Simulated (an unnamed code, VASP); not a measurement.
# NaNiO2: VASP beside the unnamed code

Aim: how closely do two programs agree when they are given the same cell, functional and k mesh?

Method: plane waves, with VASP 6.6.1 beside it; single point at PBEsol, DFT+U, in the unnamed code.

## Step 1: Starting point

The structure is monoclinic, space group C2/m (No. 12). The conventional cell has a = 5.330 Å, b = 2.860 Å, c = 5.590 Å, α = 90.00°, β = 110.50°, γ = 90.00°. Nearest to Na lie 6 O at 2.29 to 2.34 Å. Ni has 6 O at 1.95 to 2.17 Å nearest. Nearest to O lie 3 Ni at 1.95 to 2.17 Å and 3 Na at 2.29 to 2.34 Å. Farther neighbours and most contacts between anions are not listed.

## Step 2: unnamed code: single point, PBEsol, DFT+U

The unnamed code runs on its default PAW (the set named soft_2) files.

A single point gives forces, pressure and levels at one fixed geometry, so differences don't come from the geometry; what else differs is listed under the comparison.

The input, input.yaml:

```yaml
crystal:
  lattice:
    - [5.33, -2.86, 0.0]
    - [5.33, 0.0, 0.0]
    - [-1.9576592612, 0.0, 5.2359975379]
  atoms:
    - { symbol: Na, position: [0.0, 0.5, 0.5] }
    - { symbol: Na, position: [0.5, 0.5, 0.5] }
    - { symbol: Ni, position: [0.0, 0.0, 0.0], spin: 2.0 }
    - { symbol: Ni, position: [0.5, 0.0, 0.0], spin: -2.0 }
    - { symbol: O, position: [0.0, 0.278, 0.795] }
    - { symbol: O, position: [0.5, 0.278, 0.795] }
    - { symbol: O, position: [0.0, 0.722, 0.205] }
    - { symbol: O, position: [0.5, 0.722, 0.205] }
hamiltonian:
  xc: pbesol
  pseudopotentials: { kind: paw }
  hubbard: { sites: [{ species: Ni, l: d, u_eff: 6.0 }] }
magnetization:
  spin_polarized: true
kpoints:
  mp_grid: { grid: [6, 12, 6] }
scf:
  occupations: { method: fermi_dirac, width: 0.05 }
  n_extra_bands: 10
output:
  forces: true
  stress: true
  eigenvalues: true
```

Started as:

```bash
> dft run input.yaml --threads 4 --pin off --max-ram 9216MiB --backend cpu --events-out ev --progress --plain --runs-dir out
```

Numbers of over 12 decimals in the logs are rounded to 6 here.

Output:

```text
basis.fft_grid_basis auto: the FFT boxes are laid along the combinations [[1, -1, 0], [0, 1, 0], [0, 0, 1]] of the cell's own vectors, 2.860, 5.330 and 5.590 Å long. The dense box has 20×36×40 points. Along the cell's own vectors, as sized, it would have 45×36×40, 2.25 times as many. basis.fft_grid_basis: typed keeps the cell's own vectors: state it where this run's energies or levels are differenced outside the engine with another run's, or held beside a run that keeps those vectors.
Na: projections on atomic orbitals take those of the free atom [He] 2s2 2p6 3s1, of charge +0.00 (hamiltonian.pseudopotentials.projection_atoms); the dataset's partial waves leave at most 1.8e-8 of an orbital's norm unspanned inside its sphere
Ni: projections on atomic orbitals take those of the free atom [Ne] 3s2 3p6 3d8 4s2, of charge +0.00 (hamiltonian.pseudopotentials.projection_atoms); the dataset's partial waves leave at most 1.6e-6 of an orbital's norm unspanned inside its sphere
O: projections on atomic orbitals take those of the free atom [He] 2s2 2p4, of charge +0.00 (hamiltonian.pseudopotentials.projection_atoms); the dataset's partial waves leave at most 1.9e-8 of an orbital's norm unspanned inside its sphere
scf.n_extra_bands = 10 over 39 filled bands (N_el = 78.0): the run solves 49 bands
Engine: dft, aarch64-unknown-linux-gnu
Pseudopotentials: kind: paw
Pseudopotential: Na, paw, valence charge 9, recommended cutoff 420 eV (normal), Na.paw
Pseudopotential: Ni, paw, valence charge 18, recommended cutoff 420 eV (normal), Ni.paw
Pseudopotential: O, paw, valence charge 6, recommended cutoff 420 eV (normal), O.paw
Functional definition: PBEsol
  exchange = pbesol_x
  correlation = pbesol_c
Crystal: 8 atoms, lattice volume = 79.816 Å³
Basis set: ecut = 420 eV, 1567 PW (Γ), FFT grids on a1−a2, a2, a3, exchange–correlation on 40×72×80 points (8 copies of the dense FFT grid, shifted against one another)
Bands: 49, of which v1, the nominal top of the filled ones, is band 39 counted from 1 (38 counted from 0)
Symmetry: 4 space group operations
Space group: P2/m (ITA 10), of the structure as read, at distance tolerance 4.3e-5 Å
Magnetic group: BNS 10.49 (UNI 56), of the structure as read, at distance tolerance 4.3e-5 Å
k-points: 134 of 432
Non-local potential: Na, projectors of the file, l = 0: 3, l = 1: 2, l = 2: 1
Non-local potential: Ni, projectors of the file, l = 0: 3, l = 1: 2, l = 2: 3, l = 3: 1
Non-local potential: O, projectors of the file, l = 0: 2, l = 1: 2, l = 2: 1
PAW form: soft (Blöchl's): semilocal exchange-correlation on the pseudo side does not see the compensation charge
PAW frozen core: Na, regenerated for the run's functional, and the local potential with it (the file was generated under x = pbe(κ = 0.804, μ = 0.219515), c = pbe(β = 0.066725))
PAW frozen core: Ni, regenerated for the run's functional, and the local potential with it (the file was generated under x = pbe(κ = 0.804, μ = 0.219515), c = pbe(β = 0.066725))
PAW frozen core: O, regenerated for the run's functional, and the local potential with it (the file was generated under x = pbe(κ = 0.804, μ = 0.219515), c = pbe(β = 0.066725))
PAW one-centre angular grid: Na, 110 points (default); XC on 64 Gauss nodes
PAW one-centre angular grid: Ni, 590 points (default); XC on 64 Gauss nodes
PAW one-centre angular grid: O, 110 points (default); XC on 64 Gauss nodes
Initial density: superposition of atomic densities (chi_scale 0.1, normalization cell, long waves kept (reshape's long-wave potential 0.10 eV rms))
Starting moments: Σ|m| = 4 μB on 2 of 8 sites
Starting magnetic order: antiferromagnet; a translation exchanges its spin sublattices: spin-degenerate at every k-point
Initial wavefunctions: pseudopotential atomic-orbital guess
Functional: x = pbesol(κ = 0.804, μ = 0.123457), c = pbesol(β = 0.046)
SCF iter   1: F=—  HF=-16803.779683 eV  |F-HF|=—  |Δ(HF+E_count)|=         —  Δρ=1.92e-1 (↑1.92e-1 ↓1.92e-1)  dr2=6.30e1  dr2_m=8.03e0  M=0.000 μB ∫|m|=1.329 μB  β_m=0.30  ethr=3.10e-3  ⟨swp⟩=5.8  Hψ=22399  notcnv=0  defer=10
preconditioner: auto → Kerker (q_TF=auto, 2.718 Å⁻¹)  [metal: Δε(μ)=0.003 eV  Ē_g=17.250 eV  σ=0.050 eV  W_gap=0.01  n_scr=30 (ndim 8)  ℏωp=31.7 eV  f_vac=0.000  D(μ)=6.63/eV (n_scr^D=80)]
spin=Collinear: Kerker preconditioning applied to the charge; magnetization (m = ρ↑ − ρ↓) channel mixes plain (no charge-response kernel on spin).
SCF iter   2: F=—  HF=-16797.361643 eV  |F-HF|=—  |Δ(HF+E_count)|=    6.42e0  Δρ=5.49e-2 (↑5.49e-2 ↓5.49e-2)  dr2=4.26e0  dr2_m=3.09e-1  M=0.000 μB ∫|m|=2.959 μB  β_m=0.30  ethr=3.10e-3  ⟨swp⟩=3.8  Hψ=15925  notcnv=0  defer=256
SCF iter   3: F=—  HF=-16797.797974 eV  |F-HF|=—  |Δ(HF+E_count)|=   4.36e-1  Δρ=4.00e-2 (↑4.00e-2 ↓4.00e-2)  dr2=1.33e0  dr2_m=5.50e-1  M=0.000 μB ∫|m|=2.802 μB  β_m=0.30  ethr=3.10e-3  ⟨swp⟩=3.0  Hψ=12865  notcnv=0  defer=282
SCF iter   4: F=—  HF=-16798.419349 eV  |F-HF|=—  |Δ(HF+E_count)|=   6.21e-1  Δρ=2.11e-2 (↑2.11e-2 ↓2.11e-2)  dr2=2.47e-1  dr2_m=2.65e-1  M=0.000 μB ∫|m|=2.954 μB  β_m=1.00  ethr=1.71e-3  ⟨swp⟩=3.0  Hψ=14258  notcnv=0  defer=371
[...]
Mixer restart at iter 7: flushing history
spin-set hold released at iteration 7 (site moments contracting): the magnetisation degrees of freedom join the quasi-Newton model from the next iteration; the mixer history was flushed
SCF iter   8: F=—  HF=-16799.397833 eV  |F-HF|=—  |Δ(HF+E_count)|=   9.84e-2  Δρ=3.01e-3 (↑3.01e-3 ↓3.01e-3)  dr2=5.32e-2  dr2_m=1.04e-3  M=0.000 μB ∫|m|=3.243 μB  β_m=0.62  ethr=4.90e-5  ⟨swp⟩=2.1  Hψ=10359  notcnv=0  defer=405
SCF iter   9: F=—  HF=-16799.493785 eV  |F-HF|=—  |Δ(HF+E_count)|=   9.60e-2  Δρ=2.22e-3 (↑2.22e-3 ↓2.22e-3)  dr2=2.84e-2  dr2_m=1.35e-3  M=0.000 μB ∫|m|=3.267 μB  β_m=0.81  ethr=4.90e-5  ⟨swp⟩=2.0  Hψ=9677  notcnv=0  defer=407
[...]
SCF iter  11: F=—  HF=-16799.512561 eV  |F-HF|=—  |Δ(HF+E_count)|=   2.89e-3  Δρ=1.41e-3 (↑1.41e-3 ↓1.41e-3)  dr2=4.71e-3  dr2_m=7.33e-5  M=0.000 μB ∫|m|=3.312 μB  β_m=0.95  ethr=2.78e-5  ⟨swp⟩=2.2  Hψ=9675  notcnv=0  defer=401
SCF iter  12: F=—  HF=-16799.511630 eV  |F-HF|=—  |Δ(HF+E_count)|=   9.31e-4  Δρ=3.43e-4 (↑3.43e-4 ↓3.43e-4)  dr2=4.69e-4  dr2_m=1.01e-5  M=0.000 μB ∫|m|=3.322 μB  β_m=0.90  ethr=6.04e-6  ⟨swp⟩=2.0  Hψ=10125  notcnv=0  defer=401
SCF iter  13: F=—  HF=-16799.511528 eV  |F-HF|=—  |Δ(HF+E_count)|=   1.02e-4  Δρ=3.45e-4 (↑3.45e-4 ↓3.45e-4)  dr2=3.19e-4  dr2_m=2.27e-6  M=0.000 μB ∫|m|=3.327 μB  β_m=0.95  ethr=6.01e-7  ⟨swp⟩=2.0  Hψ=10315  notcnv=0  defer=401
SCF iter  14: F=—  HF=-16799.511506 eV  |F-HF|=—  |Δ(HF+E_count)|=   2.15e-5  Δρ=1.07e-4 (↑1.07e-4 ↓1.07e-4)  dr2=2.89e-5  dr2_m=9.23e-7  M=0.000 μB ∫|m|=3.329 μB  β_m=0.88  ethr=4.09e-7  ⟨swp⟩=1.1  Hψ=6372  notcnv=0  defer=401
SCF iter  15: F=—  HF=-16799.511503 eV  |F-HF|=—  |Δ(HF+E_count)|=   3.42e-6  Δρ=3.80e-5 (↑3.80e-5 ↓3.80e-5)  dr2=2.25e-6  dr2_m=2.73e-7  M=0.000 μB ∫|m|=3.331 μB  β_m=0.94  ethr=3.71e-8  ⟨swp⟩=2.0  Hψ=8725  notcnv=0  defer=401
SCF iter  16: F=—  HF=-16799.511504 eV  |F-HF|=—  |Δ(HF+E_count)|=   6.42e-7  Δρ=1.94e-5 (↑1.94e-5 ↓1.94e-5)  dr2=7.07e-7  dr2_m=8.12e-8  M=0.000 μB ∫|m|=3.331 μB  β_m=0.97  ethr=2.89e-9  ⟨swp⟩=2.9  Hψ=11666  notcnv=0  defer=401
SCF iter  17: F=—  HF=-16799.511504 eV  |F-HF|=—  |Δ(HF+E_count)|=   3.42e-7  Δρ=1.22e-5 (↑1.22e-5 ↓1.22e-5)  dr2=2.46e-7  dr2_m=3.58e-8  M=0.000 μB ∫|m|=3.331 μB  β_m=0.99  ethr=9.06e-10  ⟨swp⟩=2.1  Hψ=10234  notcnv=0  defer=401
iter 18 met the thresholds in force, and the SCF goes on: an eigenvalue changes by 0.504 meV, over its tolerance of 0.500 meV (output.eigenvalues, Limitations)
SCF iter  18: F=-16799.511504 eV  HF=-16799.511504 eV  |F-HF|=7.72e-9  |Δ(HF+E_count)|=   1.96e-7  Δρ=3.92e-6 (↑3.92e-6 ↓3.92e-6)  dr2=1.43e-8  dr2_m=5.61e-9  M=0.000 μB ∫|m|=3.332 μB  β_m=0.99  ethr=1.28e-10  ⟨swp⟩=11.0  Hψ=27353  notcnv=0
SCF iter  19: F=-16799.511504 eV  HF=-16799.511504 eV  |F-HF|=5.32e-9  |Δ(HF+E_count)|=   7.92e-8  Δρ=1.56e-6 (↑1.56e-6 ↓1.56e-6)  dr2=1.64e-9  dr2_m=7.78e-10  M=0.000 μB ∫|m|=3.332 μB  ethr=1.84e-11  ⟨swp⟩=2.0  Hψ=18752  notcnv=0
SCF 1 converged in 19 iterations: F = -16799.511504 eV  dr2 = 1.64e-9
  greatest PAW one-centre occupation: 1.001 electrons in one spin orbital (limit 2), on the Ni atom at site 3 (counted from 0), in its partial waves of l = 1
SCF converged after 19 iterations
an eigenvalue changed by more than its tolerance at an iteration that met the thresholds in force, so the SCF went on 1 time: the last check found none over its tolerance
Magnetization: 0.0000 μB (39.0000 up, 39.0000 down)
Absolute magnetization: 3.3307 μB (∫|ρ↑−ρ↓|, with the PAW one-centre terms)
Spin contamination: 1.3140 ħ² per cell (⟨S²⟩ above its minimum at these occupations)
Per-site moments (μB) at R_I (Å): [(0.000427273, 0.945011), (-0.000427273, 0.945011), (1.145893, 0.805007), (-1.145893, 0.805007), (0.199479, 0.805007), (-0.199479, 0.805007), (0.199479, 0.805007), (-0.199479, 0.805007)]
Free energy (F): -16799.511504 eV
Harris-Foulkes:  -16799.511504 eV  (|F-HF|=5.32e-9)
Internal energy: -16799.509333 eV  (E = F + TS)
E sigma→0 (E₀):  -16799.510419 eV
Entropy (-TS):   -0.002171 eV (-0.271 meV/atom)
Fermi energy:    8.737805 eV
--- Per-component energies (eV) ---
  E_band       = -1223.104252
  E_kinetic    = 1489.571659
  E_local      = -12383.888111  (includes V_loc(G=0)·N_el)
  E_nonlocal   = 1696.093020
  E_hartree    = 4975.924104
  E_xc         = -534.435465
  E_vxc        = -688.431705  (∫ρ·V_xc dr)
  E_hubbard    = 3.688160  (on-site DFT+U / exact-exchange correction)
  E_vhub       = -41.966245  (the Hubbard potential's part of the band-sum identity)
  E_paw        = -4295.475782  (= ΣΔE_a)
  E_vpaw       = -1246.341720  (= ΣTr[D̂ρ^β])
  E_aug_tail   = 0.010182  (compensation charges beyond the density's cutoff)
  E_ewald      = -7751.642217
  E_core_change = 0.645117  (= ΣΔE_core)
  E_smearing   = -0.002171  (= −TS)
  E_closure    = -0.000000  (closes the sum)
  Σ components = -16799.511504   (vs F -16799.511504, Δ=0.00e0)
--- Forces (eV/Å), atoms counted from 1 ---
  atom   1  Na     0.00000000     0.00000000     0.00000000
  atom   2  Na     0.00000000     0.00000000     0.00000000
  atom   3  Ni     0.00000000     0.00000000     0.00000000
  atom   4  Ni     0.00000000     0.00000000     0.00000000
  atom   5  O      0.31552974     0.00000000     0.71473284
  atom   6  O      0.31552974     0.00000000     0.71473284
  atom   7  O     -0.31552974     0.00000000    -0.71473284
  atom   8  O     -0.31552974     0.00000000    -0.71473284
  max |Σ_I F_I| component: 0.00e0 eV/Å
--- Stress (GPa, compression-positive) ---
       -1.964230       0.000000      -2.065613
        0.000000      -2.969665       0.000000
       -2.065834       0.000000      -4.074746
  P = ⅓ Tr σ = -3.0029 GPa (-30.029 kbar)
--- Band table (eV; the first three rows and the last of 268) ---
  k-point 0 ↑: bands = [... 35 lower, 7.4993, 7.6875, 7.9051, 8.5953, 9.8278, 11.4947, 11.7056, 13.2135, ... 6 higher]
  k-point 1 ↑: bands = [... 35 lower, 7.3008, 7.6702, 7.8595, 8.5640, 9.8348, 11.4992, 11.7102, 13.5501, ... 6 higher]
  k-point 2 ↑: bands = [... 35 lower, 6.9611, 7.6359, 7.7974, 8.5051, 9.8480, 11.5084, 11.7110, 14.3853, ... 6 higher]
  k-point 133 ↓: bands = [... 35 lower, 7.3399, 7.4862, 7.5113, 7.5500, 9.7771, 11.3094, 11.4760, 15.9573, ... 6 higher]
Occupation matrices written to <dir>
```

Run time: 24 s. Hardware: 4 threads of Arm Neoverse V1, shared host; peak memory 1.2 GiB.

The run ends at a pressure of -3.00 GPa, with forces up to 0.78 eV/Å.

(Continued in part 2 of 2.)

[Lines on the potential files, build, host, timing and source positions are cut from VASP's logs without a mark.]

[Logs are printed without paths, hosts, clocks, repeated set-up lines and the standing remarks that a program may print on its own settings, such as how far it seeks lower states.]

[Hosts, paths, dates, database ids (printed as entryN), source tags and the programs' standing remarks are cut or masked in the printed files.]
